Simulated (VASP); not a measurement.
# Gap of GaP, level by level, part 3 of 6

Aim: the band gap of GaP at many levels of theory on one cell, with the cost of each. LASPH is on for some levels and off for others; the table marks which. The start is a cell from a database of measured crystal structures.

VASP 6.6.1, plane waves and PAW; the level of theory is named at each step.

Still holding for the runs below: Spin-orbit coupling is off here; it would split degenerate levels.

So far, least gap on mesh and path (eV): step 2 (bands, level LDA, k 4×4×4) 1.41; step 3 (bands, level PBE, k 4×4×4) 1.56; step 4 (bands, level r2SCAN, k 4×4×4) 1.83.

## Step 5: Bands with TB-mBJ, k 4×4×4

This step: TB-mBJ; plane waves and PAW (Ga_d, P) (VASP 6.6.1).

TB-mBJ is a local potential fitted to gaps: it costs far less than a hybrid but gives no energy.

Contents of INCAR:

```
SYSTEM = GaP
PREC = Accurate
ENCUT = 400
EDIFF = 1E-06
NELM = 150
ISMEAR = 0
SIGMA = 0.02
LREAL = .FALSE.
ALGO = Normal
METAGGA = MBJ
LASPH = .TRUE.
NBANDS = 21
LORBIT = 11
LWAVE = .FALSE.
LCHARG = .FALSE.
KPAR = 4
```

Contents of POSCAR:

```
GaP
1.0
    0.0000000000      2.7252500000      2.7252500000
    2.7252500000      0.0000000000      2.7252500000
    2.7252500000      2.7252500000      0.0000000000
Ga P
1 1
Direct
    0.0000000000      0.0000000000      0.0000000000
    0.2500000000      0.2500000000      0.2500000000
```

Contents of KPOINTS:

```
Automatic mesh
0
Gamma
4 4 4
0 0 0
```

Contents of KPOINTS_OPT:

```
Line mode
16
Line-mode
Reciprocal
  0.00000000   0.00000000   0.00000000 GAMMA
  0.50000000   0.00000000   0.50000000 X

  0.50000000   0.00000000   0.50000000 X
  0.50000000   0.25000000   0.75000000 W

  0.50000000   0.25000000   0.75000000 W
  0.37500000   0.37500000   0.75000000 K

  0.37500000   0.37500000   0.75000000 K
  0.00000000   0.00000000   0.00000000 GAMMA

  0.00000000   0.00000000   0.00000000 GAMMA
  0.50000000   0.50000000   0.50000000 L

  0.50000000   0.50000000   0.50000000 L
  0.62500000   0.25000000   0.62500000 U

  0.62500000   0.25000000   0.62500000 U
  0.50000000   0.25000000   0.75000000 W

  0.50000000   0.25000000   0.75000000 W
  0.50000000   0.50000000   0.50000000 L

  0.50000000   0.50000000   0.50000000 L
  0.37500000   0.37500000   0.75000000 K

  0.62500000   0.25000000   0.62500000 U
  0.50000000   0.00000000   0.50000000 X
```

The projector-augmented-wave data sets are Ga_d and P (PBE family, release 64).

Started as:

```bash
$ mpirun -np 4 vasp_std
```

Numbers of over 12 decimals in the logs are rounded to 6 here.

Log:

```text
[... set-up lines as in an earlier step ...]
 entering main loop
       N       E                     dE             d eps       ncg     rms          rms(c)
DAV:   1     0.226644630766E+03    0.22664E+03   -0.71678E+03   362   0.104E+03
DAV:   2     0.137838799963E+03   -0.88806E+02   -0.81013E+02   366   0.256E+02
DAV:   3     0.130096113058E+03   -0.77427E+01   -0.76751E+01   386   0.568E+01
DAV:   4     0.129969881347E+03   -0.12623E+00   -0.12616E+00   406   0.742E+00
[...]
DAV:  42     0.131679280659E+03   -0.38933E-05   -0.13267E-12   168   0.195E-05    0.437E-06
DAV:  43     0.131679278403E+03   -0.22558E-05   -0.18823E-12   168   0.110E-05    0.636E-06
DAV:  44     0.131679278663E+03    0.26030E-06    0.33173E-12   168   0.718E-06
   1 F= 0.13167928E+03 E0= 0.13167928E+03  d E =-.169978E-25
 Start KPOINTS_OPT (optional k-point list driver)
k-point batch [1-8\160]
       N       E                     dE             ncg
DAV:   1     0.117654650369E+03   -0.86215E+03      385
DAV:   2    -0.664051785065E+03   -0.78171E+03      356
DAV:   3    -0.737762516362E+03   -0.73711E+02      371
DAV:   4    -0.739167746463E+03   -0.14052E+01      401
DAV:   5    -0.739183379018E+03   -0.15633E-01      374
DAV:   6    -0.739183771287E+03   -0.39227E-03      435
DAV:   7    -0.739183786066E+03   -0.14780E-04      429
DAV:   8    -0.739183786443E+03   -0.37632E-06      305
[...]
k-point batch [153-160\160]
       N       E                     dE             ncg
DAV:   1     0.657398756977E+01   -0.49260E+04      385
DAV:   2    -0.769729898807E+03   -0.77630E+03      362
DAV:   3    -0.841405941716E+03   -0.71676E+02      417
DAV:   4    -0.842579471530E+03   -0.11735E+01      404
DAV:   5    -0.842592904628E+03   -0.13433E-01      433
DAV:   6    -0.842593374768E+03   -0.47014E-03      450
DAV:   7    -0.842593380381E+03   -0.56131E-05      434
DAV:   8    -0.842593380397E+03   -0.15770E-07      302
```

Wall time 19 s (4 MPI ranks of Intel Xeon 6975P-C (Granite Rapids), shared host); peak memory 0.62 GiB; 76 s of CPU time.

From OUTCAR (step 5):

```text
  Total      -94.1189361    -94.1189361    -94.1189361     -0.0000000      0.0000000      0.0000000
  in kB    -3725.1052760  -3725.1052760  -3725.1052760     -0.0000000      0.0000000      0.0000000
  external PRESSURE =   -3725.1052760 kB  Pullay stress =       0.0000000 kB

 POSITION                                       TOTAL-FORCE (eV/Angst)
 -----------------------------------------------------------------------------------
      0.00000      0.00000      0.00000        -0.000000     -0.000000     -0.000000
      1.36262      1.36262      1.36262         0.000000      0.000000      0.000000
 -----------------------------------------------------------------------------------
    total drift:                                0.000059      0.000059      0.000058

  FREE ENERGIE OF THE ION-ELECTRON SYSTEM (eV)
  ---------------------------------------------------
  free  energy   TOTEN  =       131.6792786634 eV

  energy  without entropy=      131.6792786634  energy(sigma->0) =      131.67927866

[... 2 parts as in an earlier step ...]

[... 1 further part left out ...]
[key lines of the parts left out:]
E-fermi :   4.7096
```

This functional is a potential without an energy, so its energies, forces and stress mean nothing and are not read.

Electronic bands along the path, in eV, zero at the valence-band top; v1 is the highest filled band, c1 the lowest empty one:

```
          point     v3     v2     v1    c1    c2     c3     c4
              Γ   0.00   0.00   0.00  2.99  4.62   4.62   4.62
0.47 of the way  -3.07  -1.43  -1.43  3.10  4.69   7.16   7.16
              X  -6.34  -2.53  -2.52  2.46  2.68  11.71  11.72
0.47 of the way  -6.26  -2.90  -2.83  3.37  3.62   9.53   9.58
              W  -6.14  -3.32  -3.15  5.31  5.69   6.86   6.91
0.47 of the way  -6.13  -3.53  -2.64  4.03  5.59   7.63   8.02
              K  -6.14  -3.65  -2.11  3.01  5.53   9.01   9.02
0.47 of the way  -4.17  -2.41  -0.71  4.17  5.81   5.90   6.68
              Γ   0.00   0.00   0.00  2.99  4.62   4.62   4.62
0.47 of the way  -3.28  -0.55  -0.55  3.17  5.41   5.41   6.86
              L  -6.24  -1.05  -1.05  2.62  5.42   5.42   9.28
0.47 of the way  -6.08  -2.56  -1.45  3.61  5.51   6.50   8.71
              U  -6.14  -3.65  -2.11  3.01  5.53   9.01   9.02
0.47 of the way  -6.13  -3.56  -2.54  3.82  5.58   7.82   8.23
              W  -6.14  -3.32  -3.15  5.31  5.69   6.86   6.91
0.53 of the way  -6.04  -2.79  -1.70  4.14  5.01   7.05   8.64
              L  -6.24  -1.05  -1.05  2.62  5.42   5.42   9.28
0.53 of the way  -6.05  -2.83  -1.55  3.59  5.77   6.80   8.41
              K  -6.14  -3.65  -2.11  3.01  5.53   9.01   9.02
      jump to U  -6.14  -3.65  -2.11  3.01  5.53   9.01   9.02
0.47 of the way  -6.28  -3.06  -2.40  2.68  3.64  10.35  10.44
              X  -6.34  -2.53  -2.52  2.46  2.68  11.71  11.72
```

Of the projections kept (Ga, P), the largest for each band there; the rest of the weight can lie on other orbitals:

```
point       v3      v2      v1       c1       c2       c3       c4
    Γ   P 0.72  P 0.72  P 0.72  Ga 0.50  Ga 0.91  Ga 0.91  Ga 0.91
    X  Ga 0.71  P 0.63  P 0.63  Ga 0.72  Ga 0.76  Ga 0.63  Ga 0.63
    W  Ga 0.73  P 0.64  P 0.58   P 0.61  Ga 0.51  Ga 0.96  Ga 0.75
    K  Ga 0.71  P 0.61  P 0.64  Ga 0.73  Ga 0.53  Ga 0.63  Ga 0.54
    Γ   P 0.72  P 0.72  P 0.72  Ga 0.50  Ga 0.91  Ga 0.91  Ga 0.91
    L  Ga 0.59  P 0.67  P 0.67  Ga 0.66  Ga 0.84  Ga 0.84   P 0.63
```

The electronic bands as a text plot (rows in eV, shown from -6.3 to 8.1 only):

```
    7.8 |   ++         +  +                  +  +  +        +
    7.2 |            ++    ++         +      +   +  ++
    6.6 |   +         +  +++++++            +     ++       ++
    6.0 |                    +       +     + ++       +   ++ +
    5.4 | ++         ++++     +++   +++++++++  ++++++  ++++
    4.8 |+  +        +         ++++++            + ++++       +
    4.2 | ++ ++     +  +    ++++                     +
    3.6 | +++  +   +      ++    +   +       ++  +     +   +++  +
    3.0 |+   ++ + ++    ++       +++ +++   +  ++       + +   ++ +
    2.4 |      ++++                     +++             +      ++
    1.8 |
    1.2 |
    0.6 |
    0.0 |*                     ******
   -0.6 | **                 ** *  * ***
   -1.2 | ***              **  **       *****         *****
   -1.8 |    **          **   *     *      * **      * *  ****
   -2.4 |   *  ****    **    * *     *      *  **  ** *       ***
   -3.0 |          ****     * *              *   **  *     *   *
   -3.6 |    *        ******          *       **** **       ***
   -4.2 |     *              *
   -4.8 |                   *          *
   -5.4 |      *           *            *
   -6.0 |       ***********              ************************
         Γ       X    W  K        Γ      L     U  W     L   K|U X
```

The gap is 2.41 eV, indirect, from Γ to a point between the labelled ones. Against LDA that is +1.00 eV; this run took 2.7 times the core time.

## Step 6: Bands with SCAN, k 4×4×4

This step: SCAN; plane waves and PAW (Ga_d, P) (VASP 6.6.1).

SCAN adds the kinetic-energy density; it is numerically more delicate than r2SCAN.

INCAR: that of step 5 with these lines changed.

```diff
@@ -4,3 +4,3 @@
 EDIFF = 1E-06
-NELM = 150
+NELM = 100
 ISMEAR = 0
@@ -9,3 +9,3 @@
 ALGO = Normal
-METAGGA = MBJ
+METAGGA = SCAN
 LASPH = .TRUE.
```

POSCAR is that of step 5.

KPOINTS is that of step 5.

KPOINTS_OPT is that of step 5.

Started as:

```bash
$ mpirun -np 4 vasp_std
```

Log:

```text
[... set-up lines as in an earlier step ...]
 entering main loop
       N       E                     dE             d eps       ncg     rms          rms(c)
DAV:   1     0.723470081160E+02    0.72347E+02   -0.74649E+03   367   0.109E+03
DAV:   2    -0.211111458657E+02   -0.93458E+02   -0.86936E+02   356   0.275E+02
DAV:   3    -0.296267295830E+02   -0.85156E+01   -0.84374E+01   384   0.608E+01
DAV:   4    -0.297739438088E+02   -0.14721E+00   -0.14711E+00   424   0.818E+00
[...]
DAV:  13    -0.275239538488E+02   -0.10888E-04   -0.92507E-07   291   0.177E-02    0.168E-03
DAV:  14    -0.275239566786E+02   -0.28298E-05   -0.34371E-07   218   0.990E-03    0.557E-04
DAV:  15    -0.275239566688E+02    0.98526E-08   -0.54813E-08   228   0.221E-03
   1 F= -.27523957E+02 E0= -.27523957E+02  d E =-.162234E-11
 Start KPOINTS_OPT (optional k-point list driver)
k-point batch [1-8\160]
       N       E                     dE             ncg
DAV:   1     0.697019985852E+02   -0.91010E+03      390
DAV:   2    -0.722827194040E+03   -0.79253E+03      369
DAV:   3    -0.800781899807E+03   -0.77955E+02      371
DAV:   4    -0.802344664880E+03   -0.15628E+01      399
DAV:   5    -0.802364639518E+03   -0.19975E-01      371
DAV:   6    -0.802365352062E+03   -0.71254E-03      460
DAV:   7    -0.802365368138E+03   -0.16077E-04      392
DAV:   8    -0.802365368722E+03   -0.58324E-06      313
[...]
k-point batch [153-160\160]
       N       E                     dE             ncg
DAV:   1    -0.581951056444E+02   -0.49908E+04      388
DAV:   2    -0.840742204069E+03   -0.78255E+03      367
DAV:   3    -0.914618658318E+03   -0.73876E+02      414
DAV:   4    -0.915979703537E+03   -0.13610E+01      394
DAV:   5    -0.915995942531E+03   -0.16239E-01      433
DAV:   6    -0.915996555491E+03   -0.61296E-03      492
DAV:   7    -0.915996556738E+03   -0.12472E-05      407
DAV:   8    -0.915996556755E+03   -0.16791E-07      321
```

It took 30 s on 4 MPI ranks; peak memory 0.59 GiB; 2 min of CPU time.

OUTCAR, selected parts (step 6):

```text
  Total        0.0196982      0.0196982      0.0196982      0.0000000      0.0000000     -0.0000000
  in kB        0.7796283      0.7796283      0.7796283      0.0000000      0.0000000     -0.0000000
  external PRESSURE =       0.7796283 kB  Pullay stress =       0.0000000 kB

 POSITION                                       TOTAL-FORCE (eV/Angst)
 -----------------------------------------------------------------------------------
      0.00000      0.00000      0.00000        -0.000000     -0.000000     -0.000000
      1.36262      1.36262      1.36262         0.000000      0.000000      0.000000
 -----------------------------------------------------------------------------------
    total drift:                                0.000082      0.000082      0.000081

  FREE ENERGIE OF THE ION-ELECTRON SYSTEM (eV)
  ---------------------------------------------------
  free  energy   TOTEN  =       -27.5239566688 eV

  energy  without entropy=      -27.5239566688  energy(sigma->0) =      -27.52395667

[... 2 parts as in an earlier step ...]

[... 1 further part left out ...]
[key lines of the parts left out:]
E-fermi :   4.5675
```

The electronic bands at the labelled points (eV, zero at the valence-band top; v1 is the highest filled band, c1 the lowest empty one):

```
          point     v3     v2     v1    c1    c2     c3     c4
              Γ   0.00   0.00   0.00  2.20  4.14   4.14   4.14
0.47 of the way  -3.49  -1.63  -1.63  2.51  4.17   6.87   6.87
              X  -7.02  -2.81  -2.81  1.86  2.06  11.28  11.28
0.47 of the way  -6.94  -3.25  -3.18  2.88  3.08   9.24   9.33
              W  -6.81  -3.71  -3.56  5.01  5.25   6.51   6.53
0.47 of the way  -6.80  -3.96  -2.98  3.56  5.22   7.32   7.71
              K  -6.81  -4.09  -2.36  2.43  5.15   8.74   8.78
0.47 of the way  -4.66  -2.75  -0.80  3.61  5.47   5.51   6.29
              Γ   0.00   0.00   0.00  2.20  4.14   4.14   4.14
0.47 of the way  -3.70  -0.64  -0.64  2.50  5.00   5.00   6.52
              L  -6.89  -1.18  -1.18  1.95  5.02   5.02   8.76
0.47 of the way  -6.72  -2.92  -1.64  3.06  5.12   6.17   8.43
              U  -6.81  -4.09  -2.36  2.43  5.15   8.74   8.78
0.47 of the way  -6.80  -3.99  -2.86  3.32  5.20   7.52   7.92
              W  -6.81  -3.71  -3.56  5.01  5.25   6.51   6.53
0.53 of the way  -6.68  -3.16  -1.92  3.65  4.59   6.72   8.43
              L  -6.89  -1.18  -1.18  1.95  5.02   5.02   8.76
0.53 of the way  -6.69  -3.22  -1.74  3.03  5.39   6.48   8.14
              K  -6.81  -4.09  -2.36  2.43  5.15   8.74   8.78
      jump to U  -6.81  -4.09  -2.36  2.43  5.15   8.74   8.78
0.47 of the way  -6.96  -3.43  -2.68  2.09  3.13  10.04  10.18
              X  -7.02  -2.81  -2.81  1.86  2.06  11.28  11.28
```

Of the projections kept (Ga, P), the largest for each band there; the rest of the weight can lie on other orbitals:

```
point       v3      v2      v1       c1       c2       c3       c4
    Γ   P 0.71  P 0.71  P 0.71  Ga 0.51  Ga 0.92  Ga 0.92  Ga 0.92
    X  Ga 0.75  P 0.59  P 0.59  Ga 0.73  Ga 0.75  Ga 0.64  Ga 0.64
    W  Ga 0.77  P 0.60  P 0.53   P 0.64   P 0.51  Ga 0.77  Ga 0.97
    K  Ga 0.74  P 0.56  P 0.60  Ga 0.73  Ga 0.51  Ga 0.65  Ga 0.57
    Γ   P 0.71  P 0.71  P 0.71  Ga 0.51  Ga 0.92  Ga 0.92  Ga 0.92
    L  Ga 0.62  P 0.64  P 0.64  Ga 0.66  Ga 0.84  Ga 0.84   P 0.59
```

The electronic bands as a text plot (rows in eV, shown from -7.0 to 7.8 only):

```
    7.5 |    +         +  +                  +  +  +        +
    6.9 |            ++    ++         +      +   +  ++
    6.3 |   +         +  +++++++     +      +     ++       ++
    5.6 |                    +             + ++       ++  ++ +
    5.0 | ++         ++++     + +   +++++++++  ++++++  ++++
    4.4 |+  +        +         ++++++            + ++++       +
    3.8 |+++ ++     +  +     +                       +
    3.2 | ++               ++ +++           ++  +     +   ++   +
    2.6 |+  ++ ++ ++    +++      + ++++    +  ++       + +  +++
    1.9 |     +++++               +    ++++             +      ++
    1.3 |
    0.7 |
    0.1 |*                      ****
   -0.5 | **                 ***** ****
   -1.2 | * *               *  *       *****           ****
   -1.8 |  * *            **  * *   *      ***       *** * **
   -2.4 |     **        **                    **    * *   *  **
   -3.0 |   *   ****   *     * *     *      *   ** * *     *   **
   -3.6 |           ***    ** *              *   ****       * **
   -4.2 |    *         ****           *       ***            *
   -4.9 |     *              *
   -5.5 |      *            *          *
   -6.1 |                  *            *
   -6.7 |       ***********              ************************
         Γ       X    W  K        Γ      L     U  W     L   K|U X
```

The gap is 1.80 eV, indirect, from Γ to a point between the labelled ones. Against LDA that is +0.39 eV; this run took 4.2 times the core time.

## Step 7: Starting orbitals for the hybrid

This step: PBE; plane waves and PAW (Ga_d, P) (VASP 6.6.1).

A hybrid converges badly from random orbitals, so a cheap semilocal run writes a WAVECAR on the same mesh first.

Contents of INCAR:

```
SYSTEM = GaP
PREC = Accurate
ENCUT = 400
EDIFF = 1E-05
NELM = 100
ISMEAR = 0
SIGMA = 0.02
LREAL = .FALSE.
ALGO = Normal
GGA = PE
NBANDS = 15
LORBIT = 11
LWAVE = .TRUE.
LCHARG = .FALSE.
KPAR = 4
```

POSCAR is that of step 6.

KPOINTS is that of step 6.

Started as:

```bash
$ mpirun -np 4 vasp_std
```

Log:

```text
[... set-up lines as in an earlier step ...]
 entering main loop
       N       E                     dE             d eps       ncg     rms          rms(c)
DAV:   1     0.758333560474E+02    0.75833E+02   -0.81429E+03   240   0.147E+03
DAV:   2    -0.376489641739E+01   -0.79598E+02   -0.76140E+02   268   0.276E+02
DAV:   3    -0.919188287210E+01   -0.54270E+01   -0.54108E+01   303   0.652E+01
DAV:   4    -0.927091624352E+01   -0.79033E-01   -0.79025E-01   275   0.842E+00
DAV:   5    -0.927292901102E+01   -0.20128E-02   -0.20127E-02   318   0.120E+00    0.428E+00
DAV:   6    -0.900064982633E+01    0.27228E+00   -0.43014E-01   374   0.114E+01    0.285E+00
DAV:   7    -0.897083136826E+01    0.29818E-01   -0.11367E-01   320   0.229E+00    0.117E+00
DAV:   8    -0.897167825565E+01   -0.84689E-03   -0.16334E-02   276   0.164E+00    0.186E-01
DAV:   9    -0.897216334667E+01   -0.48509E-03   -0.16664E-03   304   0.631E-01    0.900E-02
DAV:  10    -0.897224893768E+01   -0.85591E-04   -0.13467E-04   365   0.120E-01    0.440E-02
DAV:  11    -0.897233858512E+01   -0.89647E-04   -0.12609E-04   254   0.104E-01    0.586E-03
DAV:  12    -0.897233783094E+01    0.75418E-06   -0.39200E-06   225   0.296E-02
   1 F= -.89723378E+01 E0= -.89723378E+01  d E =-.109061E-23
 writing wavefunctions
```

It took 1.6 s on 4 MPI ranks; peak memory 0.54 GiB.

Parts of OUTCAR (step 7):

```text
   k-points           NKPTS =      8   k-points in BZ     NKDIM =      8   number of bands    NBANDS=     15

   NELECT =      18.0000    total number of electrons

 E-fermi :   4.8372

 k-point     1 :       0.0000    0.0000    0.0000
  band No.  band energies     occupation
    ...
      5      -9.8010      2.00000
      6      -7.8030      2.00000
      7       4.6991      2.00000
      8       4.6991      2.00000
      9       4.6991      2.00000
     10       6.5134      0.00000
     11       8.5540      0.00000
     12       8.5541      0.00000
     13       8.5541      0.00000
     14      13.4895      0.00000
    ...

  Total        0.6728627      0.6728627      0.6728627      0.0000000     -0.0000000      0.0000000
  in kB       26.6310331     26.6310331     26.6310331      0.0000000     -0.0000000      0.0000000
  external PRESSURE =      26.6310331 kB  Pullay stress =       0.0000000 kB

 POSITION                                       TOTAL-FORCE (eV/Angst)
 -----------------------------------------------------------------------------------
      0.00000      0.00000      0.00000        -0.000000     -0.000000     -0.000000
      1.36262      1.36262      1.36262         0.000000      0.000000      0.000000
 -----------------------------------------------------------------------------------
    total drift:                                0.000003      0.000003      0.000002

  FREE ENERGIE OF THE ION-ELECTRON SYSTEM (eV)
  ---------------------------------------------------
  free  energy   TOTEN  =        -8.9723378309 eV

  energy  without entropy=       -8.9723378309  energy(sigma->0) =       -8.97233783

[... 7 parts as in an earlier step ...]

[... 9 further parts left out ...]
```

The gap is read on the k-mesh alone, so it is an upper bound where the band edges lie off the mesh.

A gap read on the k-mesh alone can miss the band edges.

Numbers from this step:

- SCF cycles: 12
- bands: 15
- free energy (TOTEN): -8.972 eV
- Fermi energy: 4.837 eV
- pressure: 2.663 GPa
- conduction bottom at k: 0.5, 0.5, 0
- gap on the k-mesh: 1.625 eV
- least direct gap on the k-mesh: 1.814 eV

(Continued in part 4 of 6.)

[Lines on the potential files, build, host, timing and source positions are cut from VASP's logs without a mark.]

[Logs are printed without paths, hosts, clocks, repeated set-up lines and the standing remarks that a program may print on its own settings, such as how far it seeks lower states.]

[Hosts, paths, dates, database ids (printed as entryN), source tags and the programs' standing remarks are cut or masked in the printed files.]

[A measured line is paired with the nearest computed mode of its activity, which favours agreement.]

[In band tables of VASP the shares of atoms and orbitals are scaled to a sum of 1 inside the atoms' spheres.]
